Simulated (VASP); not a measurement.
Here is a VASP 6.6.1 calculation.

The input INCAR:

```
SYSTEM = Be3N2
PREC     = Accurate       ! precision mode
ENCUT    = 600            ! plane-wave cutoff, eV
EDIFF    = 1E-7           ! SCF threshold, eV
ISMEAR   = 0              ! smearing method
SIGMA    = 0.02           ! smearing width, eV
LREAL    = .False.        ! projectors in reciprocal space
LASPH    = .True.         ! aspherical terms in the spheres
NELM     = 80             ! most SCF steps
ALGO     = Normal         ! electronic algorithm
ISIF     = 3              ! what is computed and relaxed
LWAVE    = .False.        ! write WAVECAR
LCHARG   = .False.        ! write CHGCAR
GGA      = PS             ! functional
IBRION   = 2              ! ionic algorithm
NSW      = 90             ! ionic steps
EDIFFG   = -0.005         ! ionic threshold
```

File KPOINTS:

```
regular mesh
0
Gamma
  9 9 2
  0 0 0
```

POSCAR

```
Be3N2
1.0
    2.8416792300      0.0000000000      0.0000000000
   -1.4208396100      2.4609664000      0.0000000000
    0.0000000000      0.0000000000      9.7468410100
Be N
6 4
Direct
    0.3333333300      0.6666666700      0.0784859700
    0.6666666700      0.3333333300      0.5784859700
    0.6666666700      0.3333333300      0.9215140300
    0.3333333300      0.6666666700      0.4215140300
    0.0000000000      0.0000000000      0.2500000000
    0.0000000000      0.0000000000      0.7500000000
    0.0000000000      0.0000000000      0.0000000000
    0.0000000000      0.0000000000      0.5000000000
    0.3333333300      0.6666666700      0.2500000000
    0.6666666700      0.3333333300      0.7500000000
```

Potentials or basis: VASP PAW PBE potentials, release 64 (Be, N).

The run is started by

```console
$ cat potpaw_PBE.64/Be/POTCAR potpaw_PBE.64/N/POTCAR > POTCAR
$ mpirun -np 1 vasp_std > vasp.out
```

What does it give for the band gap on the k mesh?

3.39 eV, indirect (least direct gap 4.71 eV).

What does it give for the relaxed cell?

a = 2.839 Å, b = 2.839 Å, c = 9.717 Å, α = 90.00°, β = 90.00°, γ = 120.00°.

Step by step:
| step | energy change (eV) | largest force (eV/Å) | pressure (GPa) | volume (Å³) |
| --- | --- | --- | --- | --- |
| 1 | 0.0000 | 0.0534 | -1.00 | 68.16 |
| 2 | -0.0014 | 0.0064 | 0.28 | 67.74 |
| 3 | -0.0015 | 0.0029 | 0.08 | 67.81 |
| 4 | -0.0015 | 0.0014 | 0.00 | 67.82 |

Caveat: the PAW data sets were made with another functional, which shifts forces and pressure a little; an odd mesh through Γ misses points on the zone boundary, where band edges often lie. A hybrid or GW would open this gap; PBEsol tends to underestimate it.

The PBEsol cell relaxation behind this (10 atoms in its input) needed 2.3 min (wall time) on one MPI rank of Intel Xeon Platinum 8259CL (Skylake/Cascade Lake). The host was shared, so the time is rough.
